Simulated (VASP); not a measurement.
# Ni3Pt (I4/mmm) in VASP: notebook

Ni3Pt is run at these levels: PBEsol; tasks: single point.

Program: VASP 6.6.1. These are calculated values, not measurements. Logs are shortened: lines on timing, memory, paths and dates and some standing lists are left out, and cuts for length are marked.

**1. The cell of the first run**

It takes space group I4/mmm (No. 139, tetragonal). Conventional cell: a = 3.556 Å, b = 3.556 Å, c = 7.060 Å, α = 90.00°, β = 90.00°, γ = 90.00°. Within 3.3 Å of Pt (site symmetry 4/mmm) lie 12 Ni at 2.51 Å. Within 3.3 Å of Ni (site symmetry 4/mmm) lie 8 Ni at 2.51 Å and 4 Pt at 2.51 Å. Ni (site symmetry -4m2) has 4 Pt at 2.51 Å and 8 Ni at 2.51 Å within 3.3 Å.

**2. Single point, PBEsol, collinear spin, ferromagnetic start (11.16 Å³/atom)**

File INCAR:

```
ALGO = Normal
EDIFF = 1E-6
ENCUT = 520
GGA = PS
ISIF = 2
ISMEAR = -1
ISPIN = 2
LASPH = T
LCHARG = F
LMAXMIX = 4
LORBIT = 11
LREAL = F
LWAVE = F
MAGMOM = 0 1 1 1
NBANDS = 32
NELM = 150
PREC = Accurate
SIGMA = 0.05
```

File KPOINTS:

```
k-points
0
Gamma
  10 10 10
```

File POSCAR:

```
Ni3Pt
1.0
   -1.7778196681      1.7778196681      3.5298264781
    1.7778196681     -1.7778196681      3.5298264781
    1.7778196681      1.7778196681     -3.5298264781
Pt Ni
1 3
Direct
    0.0000000000      0.0000000000      0.0000000000
    0.5000000000      0.5000000000      0.0000000000
    0.2500000000      0.7500000000      0.5000000000
    0.7500000000      0.2500000000      0.5000000000
```

Potentials or basis: VASP PAW PBE potentials, release 64 (Pt, Ni).

Run with:

```
cat potpaw_PBE.64/Pt/POTCAR potpaw_PBE.64/Ni/POTCAR > POTCAR
mpirun -np 1 vasp_std > vasp.out
```

OUTCAR:

```text
EDIFF = 1E-6
   ENCUT = 520
   GGA = PS
   ISIF = 2
   ISMEAR = -1
   ISPIN = 2
   LASPH = T
   LORBIT = 11
   LREAL = F
   NELM = 150
   PREC = Accurate

 ion  position               nearest neighbor table
   1  0.000  0.000  0.000-   4 2.51   3 2.51   4 2.51   3 2.51   3 2.51   4 2.51   3 2.51   4 2.51
                             2 2.51   2 2.51   2 2.51   2 2.51
   2  0.500  0.500  0.000-   3 2.51   4 2.51   3 2.51   4 2.51   3 2.51   4 2.51   3 2.51   4 2.51
                             1 2.51   1 2.51   1 2.51   1 2.51
   3  0.250  0.750  0.500-   1 2.51   2 2.51   1 2.51   2 2.51   1 2.51   2 2.51   1 2.51   2 2.51
                             4 2.51   4 2.51   4 2.51   4 2.51
   4  0.750  0.250  0.500-   2 2.51   1 2.51   2 2.51   1 2.51   1 2.51   2 2.51   1 2.51   2 2.51
                             3 2.51   3 2.51   3 2.51   3 2.51

  LATTYP: Found a body centered tetragonal cell.
 ALAT       =     3.5556393362
 C/A-ratio  =     1.9854806094

  Lattice vectors:

 A1 = (  -1.7778196681,   1.7778196681,   3.5298264781)
 A2 = (   1.7778196681,  -1.7778196681,   3.5298264781)
 A3 = (   1.7778196681,   1.7778196681,  -3.5298264781)

Analysis of symmetry for initial positions (statically):
=====================================================================
 Subroutine PRICEL returns:
 Original cell was already a primitive cell.

 Routine SETGRP: Setting up the symmetry group for a
 body centered tetragonal supercell.

 Subroutine GETGRP returns: Found 16 space group operations
 (whereof 16 operations were pure point group operations)
 out of a pool of 16 trial point group operations.

The static configuration has the point symmetry D_4h.

Analysis of symmetry for dynamics (positions and initial velocities):
=====================================================================
 Subroutine PRICEL returns:
 Original cell was already a primitive cell.

 Routine SETGRP: Setting up the symmetry group for a
 body centered tetragonal supercell.

 Subroutine GETGRP returns: Found 16 space group operations
 (whereof 16 operations were pure point group operations)
 out of a pool of 16 trial point group operations.

The dynamic configuration has the point symmetry D_4h.

Analysis of structural, dynamic, and magnetic symmetry:
=====================================================================
 Subroutine PRICEL returns:
 Original cell was already a primitive cell.

 Routine SETGRP: Setting up the symmetry group for a
 body centered tetragonal supercell.

 Subroutine GETGRP returns: Found 16 space group operations
 (whereof 16 operations were pure point group operations)
 out of a pool of 16 trial point group operations.

The overall configuration has the point symmetry D_4h.

 Subroutine INISYM returns: Found 16 space group operations
 (whereof 16 operations are pure point group operations),
 and found     1 'primitive' translations

----------------------------------------------------------------------------------------

                                     Primitive cell

  volume of cell :      44.6261

  direct lattice vectors                    reciprocal lattice vectors
    -1.777819668  1.777819668  3.529826478     0.000000000  0.281243373  0.141650022
     1.777819668 -1.777819668  3.529826478     0.281243373  0.000000000  0.141650022
     1.777819668  1.777819668 -3.529826478     0.281243373  0.281243373  0.000000000

  length of vectors
     4.333700556  4.333700556  4.333700556     0.314900879  0.314900879  0.397738192

  position of ions in fractional coordinates (direct lattice)
     0.000000000  0.000000000  0.000000000
     0.500000000  0.500000000  0.000000000
     0.250000000  0.750000000  0.500000000
     0.750000000  0.250000000  0.500000000

  ion indices of the primitive-cell ions
   primitive index   ion index
                 1           1
                 2           2
                 3           3
                 4           4

----------------------------------------------------------------------------------------

 KPOINTS: k-points

Automatic generation of k-mesh.
 Grid dimensions read from file:
 generate k-points for:   10   10   10

 Generating k-lattice:

  Cartesian coordinates                     Fractional coordinates (reciprocal lattice)
     0.000000000  0.028124337  0.014165002     0.100000000 -0.000000000  0.000000000
     0.028124337  0.000000000  0.014165002    -0.000000000  0.100000000  0.000000000
     0.028124337  0.028124337  0.000000000     0.000000000  0.000000000  0.100000000

  Length of vectors
     0.031490088  0.031490088  0.039773819

  Shift w.r.t. Gamma in fractional coordinates (k-lattice)
     0.000000000  0.000000000  0.000000000

 Subroutine IBZKPT returns following result:
 ===========================================

 Found    102 irreducible k-points:

 Following reciprocal coordinates:
            Coordinates               Weight
  0.000000  0.000000  0.000000      1.000000
  0.100000  0.000000 -0.000000      8.000000
  0.200000  0.000000 -0.000000      8.000000
  0.300000 -0.000000  0.000000      8.000000
  0.400000 -0.000000  0.000000      8.000000
  0.500000 -0.000000  0.000000      4.000000
[... 16 lines left out ...]
  0.300000  0.300000  0.000000      8.000000
  0.400000  0.300000  0.000000     16.000000
 [... further k-points ...]
   k-points           NKPTS =    102   k-points in BZ     NKDIM =    102   number of bands    NBANDS=     32
   number of dos      NEDOS =    301   number of ions     NIONS =      4
   total plane-waves  NPLWV =  32768
   dimension x,y,z NGX =    32 NGY =   32 NGZ =   32
   dimension x,y,z NGXF=    64 NGYF=   64 NGZF=   64
   ions per type =               1   3
   NGX,Y,Z   is equivalent  to a cutoff of  12.28, 12.28, 12.28 a.u.
   NGXF,Y,Z  is equivalent  to a cutoff of  24.55, 24.55, 24.55 a.u.
 SYSTEM =  unknown system
   PREC   = accura    normal or accurate (medium, high low for compatibility)
   ISTART =      0    job   : 0-new  1-cont  2-samecut
   ICHARG =      2    charge: 1-file 2-atom 10-const
   ISPIN  =      2    spin polarized calculation?
   LNONCOLLINEAR =      F non collinear calculations
   LSORBIT =      F    spin-orbit coupling
   LASPH  =      T    aspherical Exc in radial PAW
   ENCUT  =  520.0 eV  38.22 Ry    6.18 a.u.   8.06  8.06  8.06*2*pi/ulx,y,z
   NELM   =    150;   NELMIN=  2; NELMDL= -5     # of ELM steps
   EDIFF  = 0.1E-05   stopping-criterion for ELM
   LREAL  =      F    real-space projection
   EDIFFG = 0.1E-04   stopping-criterion for IOM
   NSW    =      0    number of steps for IOM
   IBRION =     -1    ionic relax: 0-MD 1-quasi-New 2-CG
   NFREE  =      0    steps in history (QN), initial steepest desc. (CG)
   ISIF   =      2    stress and relaxation
   ISYM   =      2    0-nonsym 1-usesym 2-fastsym
   POTIM  = 0.5000    time-step for ionic-motion
   TEBEG  =    0.0;   TEEND  =   0.0 temperature during run
   PSTRESS=    0.0 pullay stress
   NELECT =      40.0000    total number of electrons
   NUPDOWN=      -1.0000    fix difference up-down
   EMIN   =  10.00;   EMAX   =-10.00  energy-range for DOS
   EFERMI =   0.00;   METHOD = LEGACY
   ISMEAR =    -1;   SIGMA  =   0.05  broadening in eV -4-tet -1-fermi 0-gaus
   EFERMI_NEDOS =   21; number of points for ismear=-14 and -15
   IALGO  =     38    algorithm
   IMIX   =      4    mixing-type and parameters
     AMIX     =   0.40;   BMIX     =  1.00
     AMIX_MAG =   1.60;   BMIX_MAG =  1.00
  volume/ion in A,a.u.               =      11.16        75.29
  Fermi-wavevector in a.u.,A,eV,Ry     =   1.578454  2.982845 33.899144  2.491517
  Thomas-Fermi vector in A             =   2.678982
   LORBIT       =     11    0 simple, 1 ext, 2 COOP (PROOUT), +10 PAW based schemes
   GGA     = PS    functional components
   LHFCALC =     F    Hartree Fock is set to
   AEXX    =    0.0000 exact exchange contribution
   IVDW    =     0    specifies the selected vdW correction
   LEPSILON=     F    determine dielectric tensor
   LRPA    =     F    only Hartree local field effects (RPA)
 spin polarized calculation
  energy-cutoff  :      520.00
  volume of cell :       44.63
 maximum number of plane-waves:      1218
   NGX = 17   NGY = 17   NGZ = 17

 number of electron      39.9999970 magnetization       2.2047683

 Free energy of the ion-electron system (eV)
  ---------------------------------------------------
  ext. energy  EPLUGINS =         0.00000000
  ---------------------------------------------------
  free energy    TOTEN  =       -25.60441761 eV

  energy without entropy =      -25.55765172  energy(sigma->0) =      -25.58103467

 E-fermi :  10.9001     XC(G=0): -13.8884

 val. band max:       10.8976130526   @ k =   0.3000   0.2000   0.2000
 cond. band min:      10.9003494146   @ k =  -0.1000   0.5000   0.1000
 fundamental gap:      0.0027363620
 Fermi energy:        10.9000609775

 spin component 1

 k-point     1 :       0.0000    0.0000    0.0000
  band No.  band energies     occupation
      1       0.8313      1.00000
      2       4.7780      1.00000
      3       5.1553      1.00000
      4       5.3533      1.00000
      5       6.1898      1.00000
      6       6.1898      1.00000
[... 829 lines left out ...]
     31      28.4217      0.00000
     32      28.9951      0.00000

 [... further k-points ...]

 spin component 2

 k-point     1 :       0.0000    0.0000    0.0000
  band No.  band energies     occupation
      1       0.8500      1.00000
      2       5.0059      1.00000
      3       5.3430      1.00000
      4       5.7201      1.00000
      5       6.4546      1.00000
      6       6.4546      1.00000
[... 829 lines left out ...]
     31      28.5229      0.00000
     32      29.0790      0.00000

 [... further k-points ...]

------------------------ aborting loop because EDIFF is reached ----------------------------------------

  FORCE on cell =-STRESS in cart. coord.  units (eV):
  Direction    XX          YY          ZZ          XY          YZ          ZX
  --------------------------------------------------------------------------------------
  -------------------------------------------------------------------------------------
  Total        3.0813205      3.0813205      3.2756376      0.0000000     -0.0000000      0.0000000
  in kB      110.6263775    110.6263775    117.6028028      0.0000000     -0.0000000      0.0000000
  external PRESSURE =     112.9518526 kB  Pullay stress =       0.0000000 kB

 VOLUME and BASIS-vectors are now :
 -----------------------------------------------------------------------------
  energy-cutoff  :      520.00
  volume of cell :       44.63
      direct lattice vectors                 reciprocal lattice vectors
    -1.777819668  1.777819668  3.529826478     0.000000000  0.281243373  0.141650022
     1.777819668 -1.777819668  3.529826478     0.281243373  0.000000000  0.141650022
     1.777819668  1.777819668 -3.529826478     0.281243373  0.281243373  0.000000000

 POSITION                                       TOTAL-FORCE (eV/Angst)
 -----------------------------------------------------------------------------------
      0.00000      0.00000      0.00000         0.000000      0.000000     -0.000000
      0.00000      0.00000      3.52983         0.000000      0.000000     -0.000000
      1.77782      0.00000      1.76491         0.000000     -0.000000     -0.000000
      0.00000      1.77782      1.76491        -0.000000      0.000000      0.000000
 -----------------------------------------------------------------------------------
    total drift:                               -0.000000     -0.000000      0.000000

  FREE ENERGIE OF THE ION-ELECTRON SYSTEM (eV)
  ---------------------------------------------------
  free  energy   TOTEN  =       -25.6044176123 eV

  energy  without entropy=      -25.5576517212  energy(sigma->0) =      -25.58103467

 total charge

# of ion       s       p       d       tot
------------------------------------------
    1        0.776   0.760   8.089   9.625
    2        0.500   0.555   8.371   9.426
    3        0.502   0.560   8.356   9.418
    4        0.502   0.560   8.356   9.418
--------------------------------------------------
tot          2.281   2.435  33.172  37.888

 magnetization (x)

# of ion       s       p       d       tot
------------------------------------------
    1       -0.005  -0.031   0.386   0.350
    2       -0.005  -0.014   0.602   0.583
    3       -0.005  -0.016   0.659   0.638
    4       -0.005  -0.016   0.659   0.638
--------------------------------------------------
tot         -0.020  -0.076   2.305   2.209
```

It took 2 min on 1 thread of Intel Xeon 6975P-C (Granite Rapids), shared host; peak memory 0.36 GiB.

Results:

```
Free energy                                           : -25.6044 eV
Pressure                                              : 11.3 GPa
Net moment                                            : 2.20 μB per cell
Site moments                                          : Pt +0.35; Ni +0.58, +0.64 (each value once) μB
Valence electrons inside the program's atomic spheres : Pt 9.62; Ni 9.43, 9.42 (each value once)
```

Stress tensor (GPa, compression positive):
```
11.06  0.00  0.00
 0.00 11.06  0.00
 0.00  0.00 11.76
```

Caveat: the cell stands under pressure; the PAW data sets were made with another functional, which shifts forces and pressure a little; spin-orbit coupling is left out, which moves the levels of the heavy elements.

**3. Single point, PBEsol, collinear spin, ferromagnetic start (11.39 Å³/atom)**

This run uses another cell than the first one, of 11.39 Å³/atom.

File INCAR:

```
SYSTEM = Ni3Pt
ALGO = Normal
EDIFF = 1E-6
ENCUT = 520
GGA = PS
ISIF = 2
ISMEAR = -1
ISPIN = 2
LASPH = .True.
LCHARG = .False.
LMAXMIX = 4
LORBIT = 11
LREAL = .False.
LWAVE = .False.
MAGMOM = 0 1 1 1
NBANDS = 32
NELM = 150
PREC = Accurate
SIGMA = 0.05
```

File KPOINTS:

```
k-points
0
Gamma
  10 10 10
  0 0 0
```

File POSCAR:

```
Ni3Pt
1.0
   -1.7903399374      1.7903399374      3.5546852301
    1.7903399374     -1.7903399374      3.5546852301
    1.7903399374      1.7903399374     -3.5546852301
Pt Ni
1 3
Direct
    0.0000000000      0.0000000000      0.0000000000
    0.5000000000      0.5000000000      0.0000000000
    0.2500000000      0.7500000000      0.5000000000
    0.7500000000      0.2500000000      0.5000000000
```

Potentials or basis: VASP PAW PBE potentials, release 64 (Pt, Ni).

Run with:

```
cat potpaw_PBE.64/Pt/POTCAR potpaw_PBE.64/Ni/POTCAR > POTCAR
mpirun -np 1 vasp_std > vasp.out
```

OUTCAR:

```text
SYSTEM = Ni3Pt
   EDIFF = 1E-6
   ENCUT = 520
   GGA = PS
   ISIF = 2
   ISMEAR = -1
   ISPIN = 2
   LASPH = .True.
   LORBIT = 11
   LREAL = .False.
   NELM = 150
   PREC = Accurate

 ion  position               nearest neighbor table
   1  0.000  0.000  0.000-   4 2.52   3 2.52   3 2.52   4 2.52   3 2.52   4 2.52   4 2.52   3 2.52
                             2 2.53   2 2.53   2 2.53   2 2.53
   2  0.500  0.500  0.000-   3 2.52   4 2.52   3 2.52   4 2.52   3 2.52   4 2.52   3 2.52   4 2.52
                             1 2.53   1 2.53   1 2.53   1 2.53
   3  0.250  0.750  0.500-   1 2.52   2 2.52   1 2.52   2 2.52   1 2.52   2 2.52   1 2.52   2 2.52
                             4 2.53   4 2.53   4 2.53   4 2.53
   4  0.750  0.250  0.500-   2 2.52   1 2.52   1 2.52   2 2.52   1 2.52   2 2.52   2 2.52   1 2.52
[... 1916 lines left out ...]

 POSITION                                       TOTAL-FORCE (eV/Angst)
 -----------------------------------------------------------------------------------
      0.00000      0.00000      0.00000         0.000000      0.000000      0.000000
      0.00000      0.00000      3.55469         0.000000      0.000000      0.000000
      1.79034     -0.00000      1.77734        -0.000000      0.000000     -0.000000
     -0.00000      1.79034      1.77734        -0.000000     -0.000000     -0.000000
 -----------------------------------------------------------------------------------
    total drift:                               -0.000000     -0.000000      0.000000

  FREE ENERGIE OF THE ION-ELECTRON SYSTEM (eV)
  ---------------------------------------------------
  free  energy   TOTEN  =       -25.6545400195 eV

  energy  without entropy=      -25.6068342139  energy(sigma->0) =      -25.63068712

 total charge

# of ion       s       p       d       tot
------------------------------------------
    1        0.764   0.732   8.073   9.569
    2        0.490   0.533   8.356   9.380
    3        0.492   0.538   8.342   9.372
    4        0.492   0.538   8.342   9.372
--------------------------------------------------
tot          2.239   2.342  33.113  37.694

 magnetization (x)

# of ion       s       p       d       tot
------------------------------------------
    1       -0.005  -0.031   0.390   0.354
    2       -0.005  -0.014   0.625   0.605
    3       -0.005  -0.016   0.673   0.652
    4       -0.005  -0.016   0.673   0.652
--------------------------------------------------
tot         -0.020  -0.077   2.361   2.264
```

Wall time 2 min (1 thread of Intel Xeon 6975P-C (Granite Rapids), shared host); peak memory 0.37 GiB.

Results:

```yaml
Free_energy: -25.6545 eV
Pressure: 5.4 GPa
Net_moment: 2.25 μB per cell
Site_moments: Pt +0.35; Ni +0.60, +0.65 (each value once) μB
Valence_electrons_inside_the_program's_atomic_spheres: Pt 9.57; Ni 9.38, 9.37 (each value once)
```

Stress tensor (GPa, compression positive):
```
5.22 0.00 0.00
0.00 5.22 0.00
0.00 0.00 5.77
```

Caveat: the cell stands under pressure; the PAW data sets were made with another functional, which shifts forces and pressure a little; spin-orbit coupling is left out, which moves the levels of the heavy elements.

[end of part 1 of 2]
